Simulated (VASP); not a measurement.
# MnV (R-3m) in VASP: single point with PBEsol

Aim: the single point of MnV with PBEsol.

All numbers are computed with VASP 6.6.1; they aren't measurements. Logs are shortened: lines on timing, memory, paths and dates and some standing lists are left out, and cuts for length are marked.

## (1) The cell of the first run

Symmetry: R-3m, No. 166, trigonal system. Conventional cell: a = 5.167 Å, b = 5.167 Å, c = 3.164 Å, α = 90.00°, β = 90.00°, γ = 120.00°. Mn (site symmetry -3m) has 2 V at 1.58 Å within 2.1 Å. Within 2.1 Å of V (site symmetry -3m) lie 2 Mn at 1.58 Å.

## (2) Single point, PBEsol

INCAR

```
ALGO     = Normal         # electronic algorithm
EDIFF    = 1E-6           # SCF threshold, eV
ENCUT    = 680            # plane-wave cutoff, eV
GGA      = PS             # functional
GGA_COMPAT= F            
ISIF     = 2              # what is computed and relaxed
ISMEAR   = 0              # smearing method
LASPH    = T              # aspherical terms in the spheres
LCHARG   = T              # write CHGCAR
LELF     = T              # ELF
LREAL    = F              # projectors in reciprocal space
LVHAR    = T            
LWAVE    = F              # write WAVECAR
NBANDS   = 21             # bands
NELM     = 120            # most SCF steps
PREC     = Accurate       # precision mode
SIGMA    = 0.15           # smearing width, eV
```

KPOINTS

```
k-points
0
Gamma
  18 18 18
```

POSCAR

```
MnV
1.0
    3.0448092039     -0.6089618408     -0.6089618408
   -0.6089618408      3.0448092039     -0.6089618408
   -0.6089618408     -0.6089618408      3.0448092039
Mn V
1 1
Direct
    0.0000000000      0.0000000000      0.0000000000
    0.5000000000      0.5000000000      0.5000000000
```

Potentials or basis: VASP PAW PBE potentials, release 64 (Mn_sv, V_sv).

Started as:

```console
cat potpaw_PBE.64/Mn_sv/POTCAR potpaw_PBE.64/V_sv/POTCAR > POTCAR
mpirun -np 1 vasp_std > vasp.out
```

OUTCAR:

```text
EDIFF = 1E-6
   ENCUT = 680
   GGA = PS
   ISIF = 2
   ISMEAR = 0
   LASPH = T
   LREAL = F
   NELM = 120
   PREC = Accurate

 ion  position               nearest neighbor table
   1  0.000  0.000  0.000-   2 1.58   2 1.58
   2  0.500  0.500  0.500-   1 1.58   1 1.58

  LATTYP: Found a body centered cubic cell.
 ALAT       =     3.6537710447

  Lattice vectors:

 A1 = (   3.0448092039,  -0.6089618408,  -0.6089618408)
 A2 = (  -0.6089618408,   3.0448092039,  -0.6089618408)
 A3 = (  -0.6089618408,  -0.6089618408,   3.0448092039)

Analysis of symmetry for initial positions (statically):
=====================================================================
 Subroutine PRICEL returns:
 Original cell was already a primitive cell.

 Routine SETGRP: Setting up the symmetry group for a
 body centered cubic supercell.

 Subroutine GETGRP returns: Found 12 space group operations
 (whereof 12 operations were pure point group operations)
 out of a pool of 48 trial point group operations.

The static configuration has the point symmetry D_3d.

Analysis of symmetry for dynamics (positions and initial velocities):
=====================================================================
 Subroutine PRICEL returns:
 Original cell was already a primitive cell.

 Routine SETGRP: Setting up the symmetry group for a
 body centered cubic supercell.

 Subroutine GETGRP returns: Found 12 space group operations
 (whereof 12 operations were pure point group operations)
 out of a pool of 48 trial point group operations.

The dynamic configuration has the point symmetry D_3d.

 Subroutine INISYM returns: Found 12 space group operations
 (whereof 12 operations are pure point group operations),
 and found     1 'primitive' translations

----------------------------------------------------------------------------------------

                                     Primitive cell

  volume of cell :      24.3890

  direct lattice vectors                    reciprocal lattice vectors
     3.044809204 -0.608961841 -0.608961841     0.364919782  0.091229946  0.091229946
    -0.608961841  3.044809204 -0.608961841     0.091229946  0.364919782  0.091229946
    -0.608961841 -0.608961841  3.044809204     0.091229946  0.091229946  0.364919782

  length of vectors
     3.164258544  3.164258544  3.164258544     0.387055879  0.387055879  0.387055879

  position of ions in fractional coordinates (direct lattice)
     0.000000000  0.000000000  0.000000000
     0.500000000  0.500000000  0.500000000

  ion indices of the primitive-cell ions
   primitive index   ion index
                 1           1
                 2           2

----------------------------------------------------------------------------------------

 KPOINTS: k-points

Automatic generation of k-mesh.
 Grid dimensions read from file:
 generate k-points for:   18   18   18

 Generating k-lattice:

  Cartesian coordinates                     Fractional coordinates (reciprocal lattice)
     0.020273321  0.005068330  0.005068330     0.055555556  0.000000000  0.000000000
     0.005068330  0.020273321  0.005068330     0.000000000  0.055555556  0.000000000
     0.005068330  0.005068330  0.020273321     0.000000000  0.000000000  0.055555556

  Length of vectors
     0.021503104  0.021503104  0.021503104

  Shift w.r.t. Gamma in fractional coordinates (k-lattice)
     0.000000000  0.000000000  0.000000000

 Subroutine IBZKPT returns following result:
 ===========================================

 Found    580 irreducible k-points:

 Following reciprocal coordinates:
            Coordinates               Weight
  0.000000  0.000000  0.000000      1.000000
  0.055556  0.000000  0.000000      6.000000
  0.055556  0.000000 -0.055556      6.000000
  0.111111  0.000000  0.000000      6.000000
  0.111111  0.000000 -0.111111      6.000000
  0.166667  0.000000  0.000000      6.000000
[... 16 lines left out ...]
  0.111111  0.055556  0.000000     12.000000
  0.166667  0.000000 -0.111111     12.000000
 [... further k-points ...]
   k-points           NKPTS =    580   k-points in BZ     NKDIM =    580   number of bands    NBANDS=     21
   number of dos      NEDOS =    301   number of ions     NIONS =      2
   total plane-waves  NPLWV =  21952
   dimension x,y,z NGX =    28 NGY =   28 NGZ =   28
   dimension x,y,z NGXF=    56 NGYF=   56 NGZF=   56
   ions per type =               1   1
   NGX,Y,Z   is equivalent  to a cutoff of  14.71, 14.71, 14.71 a.u.
   NGXF,Y,Z  is equivalent  to a cutoff of  29.42, 29.42, 29.42 a.u.
 SYSTEM =  unknown system
   PREC   = accura    normal or accurate (medium, high low for compatibility)
   ISTART =      0    job   : 0-new  1-cont  2-samecut
   ICHARG =      2    charge: 1-file 2-atom 10-const
   ISPIN  =      1    spin polarized calculation?
   LNONCOLLINEAR =      F non collinear calculations
   LSORBIT =      F    spin-orbit coupling
   LASPH  =      T    aspherical Exc in radial PAW
   ENCUT  =  680.0 eV  49.98 Ry    7.07 a.u.   6.73  6.73  6.73*2*pi/ulx,y,z
   NELM   =    120;   NELMIN=  2; NELMDL= -5     # of ELM steps
   EDIFF  = 0.1E-05   stopping-criterion for ELM
   LREAL  =      F    real-space projection
[... 7 lines left out ...]
   TEBEG  =    0.0;   TEEND  =   0.0 temperature during run
   PSTRESS=    0.0 pullay stress
   NELECT =      28.0000    total number of electrons
   NUPDOWN=      -1.0000    fix difference up-down
   EMIN   =  10.00;   EMAX   =-10.00  energy-range for DOS
   EFERMI =   0.00;   METHOD = LEGACY
   ISMEAR =     0;   SIGMA  =   0.15  broadening in eV -4-tet -1-fermi 0-gaus
   EFERMI_NEDOS =   21; number of points for ismear=-14 and -15
   IALGO  =     38    algorithm
   IMIX   =      4    mixing-type and parameters
     AMIX     =   0.40;   BMIX     =  1.00
     AMIX_MAG =   1.60;   BMIX_MAG =  1.00
  volume/ion in A,a.u.               =      12.19        82.29
  Fermi-wavevector in a.u.,A,eV,Ry     =   1.714205  3.239378 39.980719  2.938500
  Thomas-Fermi vector in A             =   2.791807
   LORBIT       =      0    0 simple, 1 ext, 2 COOP (PROOUT), +10 PAW based schemes
   GGA     = PS    functional components
   LHFCALC =     F    Hartree Fock is set to
   AEXX    =    0.0000 exact exchange contribution
   IVDW    =     0    specifies the selected vdW correction
   LEPSILON=     F    determine dielectric tensor
   LRPA    =     F    only Hartree local field effects (RPA)
 non-spin polarized calculation
 Gauss-broadening in eV      SIGMA  =   0.15
  energy-cutoff  :      680.00
  volume of cell :       24.39
 maximum number of plane-waves:      1000
   NGX = 13   NGY = 13   NGZ = 13

 number of electron      28.0000009 magnetization

 Free energy of the ion-electron system (eV)
  ---------------------------------------------------
  ext. energy  EPLUGINS =         0.00000000
  ---------------------------------------------------
  free energy    TOTEN  =       -10.56618384 eV

  energy without entropy =      -10.54592719  energy(sigma->0) =      -10.55605552

 E-fermi :  11.6132     XC(G=0): -13.0639

 val. band max:       11.6111340300   @ k =   0.3889   0.0000   0.0000
 cond. band min:      11.6155178636   @ k =   0.5000  -0.2222  -0.1667
 fundamental gap:      0.0043838336
 Fermi energy:        11.6132234863

 k-point     1 :       0.0000    0.0000    0.0000
  band No.  band energies     occupation
      1     -68.2324      2.00000
      2     -52.5771      2.00000
      3     -41.0665      2.00000
      4     -36.4169      2.00000
      5     -36.4169      2.00000
      6     -26.2727      2.00000
[... 13 lines left out ...]
     20      24.0918      0.00000
     21      25.3229      0.00000

 k-point     2 :       0.0556    0.0000    0.0000
  band No.  band energies     occupation
      1     -68.2282      2.00000
      2     -52.6208      2.00000
      3     -40.9663      2.00000
      4     -36.4152      2.00000
      5     -36.4142      2.00000
      6     -26.2838      2.00000
[... 13 lines left out ...]
     20      24.1413      0.00000
     21      24.8794      0.00000

 k-point     3 :       0.0556    0.0000   -0.0556
  band No.  band energies     occupation
      1     -68.2321      2.00000
      2     -52.5768      2.00000
      3     -41.0668      2.00000
      4     -36.4190      2.00000
      5     -36.4175      2.00000
      6     -26.2757      2.00000
[... 13 lines left out ...]
     20      24.0929      0.00000
     21      25.3323      0.00000

 k-point     4 :       0.1111    0.0000    0.0000
  band No.  band energies     occupation
      1     -68.2163      2.00000
      2     -52.7441      2.00000
      3     -40.6758      2.00000
      4     -36.4100      2.00000
      5     -36.4065      2.00000
      6     -26.3159      2.00000
[... 13 lines left out ...]
     20      23.8672      0.00000
     21      24.2651      0.00000

 k-point     5 :       0.1111    0.0000   -0.1111
  band No.  band energies     occupation
      1     -68.2315      2.00000
      2     -52.5760      2.00000
      3     -41.0674      2.00000
      4     -36.4252      2.00000
      5     -36.4189      2.00000
      6     -26.2845      2.00000
[... 13 lines left out ...]
     20      23.9023      0.00000
     21      25.0465      0.00000
[... 382 lines left out ...]
     20      24.0909      0.00000
     21      24.6417      0.00000

 k-point    22 :       0.1111   -0.0556   -0.0556
  band No.  band energies     occupation
      1     -68.2317      2.00000
      2     -52.5763      2.00000
      3     -41.0672      2.00000
      4     -36.4232      2.00000
      5     -36.4185      2.00000
      6     -26.2816      2.00000
[... 13 lines left out ...]
     20      24.0108      0.00000
     21      25.3841      0.00000

 k-point    23 :       0.1111    0.0556    0.0000
  band No.  band energies     occupation
      1     -68.1983      2.00000
      2     -52.9261      2.00000
      3     -40.2233      2.00000
      4     -36.3973      2.00000
      5     -36.3948      2.00000
      6     -26.3555      2.00000
[... 13 lines left out ...]
     20      22.9783      0.00000
     21      24.1950      0.00000

 k-point    24 :       0.1667    0.0000   -0.1111
  band No.  band energies     occupation
      1     -68.2270      2.00000
      2     -52.6193      2.00000
      3     -40.9676      2.00000
      4     -36.4271      2.00000
      5     -36.4170      2.00000
      6     -26.3017      2.00000
[... 13 lines left out ...]
     20      23.6355      0.00000
     21      24.2328      0.00000

 [... further k-points ...]

------------------------ aborting loop because EDIFF is reached ----------------------------------------

  FORCE on cell =-STRESS in cart. coord.  units (eV):
  Direction    XX          YY          ZZ          XY          YZ          ZX
  --------------------------------------------------------------------------------------
  -------------------------------------------------------------------------------------
  Total       21.4561414     21.4561414     21.4561414     23.9003601     23.9003601     23.9003601
  in kB     1409.5101639   1409.5101639   1409.5101639   1570.0772918   1570.0772918   1570.0772918
  external PRESSURE =    1409.5101639 kB  Pullay stress =       0.0000000 kB

 VOLUME and BASIS-vectors are now :
 -----------------------------------------------------------------------------
  energy-cutoff  :      680.00
  volume of cell :       24.39
      direct lattice vectors                 reciprocal lattice vectors
     3.044809204 -0.608961841 -0.608961841     0.364919782  0.091229946  0.091229946
    -0.608961841  3.044809204 -0.608961841     0.091229946  0.364919782  0.091229946
    -0.608961841 -0.608961841  3.044809204     0.091229946  0.091229946  0.364919782

 POSITION                                       TOTAL-FORCE (eV/Angst)
 -----------------------------------------------------------------------------------
      0.00000      0.00000      0.00000        -0.000000     -0.000000      0.000000
      0.91344      0.91344      0.91344         0.000000      0.000000     -0.000000
 -----------------------------------------------------------------------------------
    total drift:                               -0.000000      0.000000      0.000000

  FREE ENERGIE OF THE ION-ELECTRON SYSTEM (eV)
  ---------------------------------------------------
  free  energy   TOTEN  =       -10.5661838429 eV

  energy  without entropy=      -10.5459271887  energy(sigma->0) =      -10.55605552
```

Run time: 7.6 min. Hardware: 1 thread of Intel Xeon Platinum 8375C at 2.90GHz (Ice Lake), shared host; peak memory 0.52 GiB.

What came out:

```
Free energy            : -10.5662 eV
Pressure               : 141.0 GPa
Band gap on the k mesh : zero (bands 14 and 15 overlap by 2.55 eV)
```

Levels at points of the mesh, in eV from the Fermi level:
| k point | band 10 | band 11 | band 12 | band 13 | band 14 | band 15 | band 16 | band 17 | band 18 | band 19 |
| --- | --- | --- | --- | --- | --- | --- | --- | --- | --- | --- |
| (0.00, 0.00, 0.00) | -7.11 | -7.11 | -4.29 | -2.71 | -2.71 | 2.32 | 2.32 | 7.19 | 7.19 | 7.76 |
| (0.50, 0.00, 0.00) | -3.70 | -2.17 | -1.61 | -1.22 | -1.16 | -0.05 | 0.12 | 0.12 | 1.52 | 3.92 |
| (0.50, 0.00, 0.50) | -6.54 | -6.45 | -4.49 | -1.86 | -0.69 | 2.05 | 2.11 | 4.19 | 5.78 | 7.27 |
| (0.50, 0.50, 0.50) | -2.80 | -2.79 | -2.79 | -0.53 | -0.53 | 0.43 | 0.92 | 0.92 | 2.07 | 7.17 |

Caveat: atoms lie so close that the PAW spheres overlap strongly, which falsifies energies and pressures; the cell stands under pressure; the PAW data sets were made with another functional, which shifts forces and pressure a little; the run has no spin polarisation.
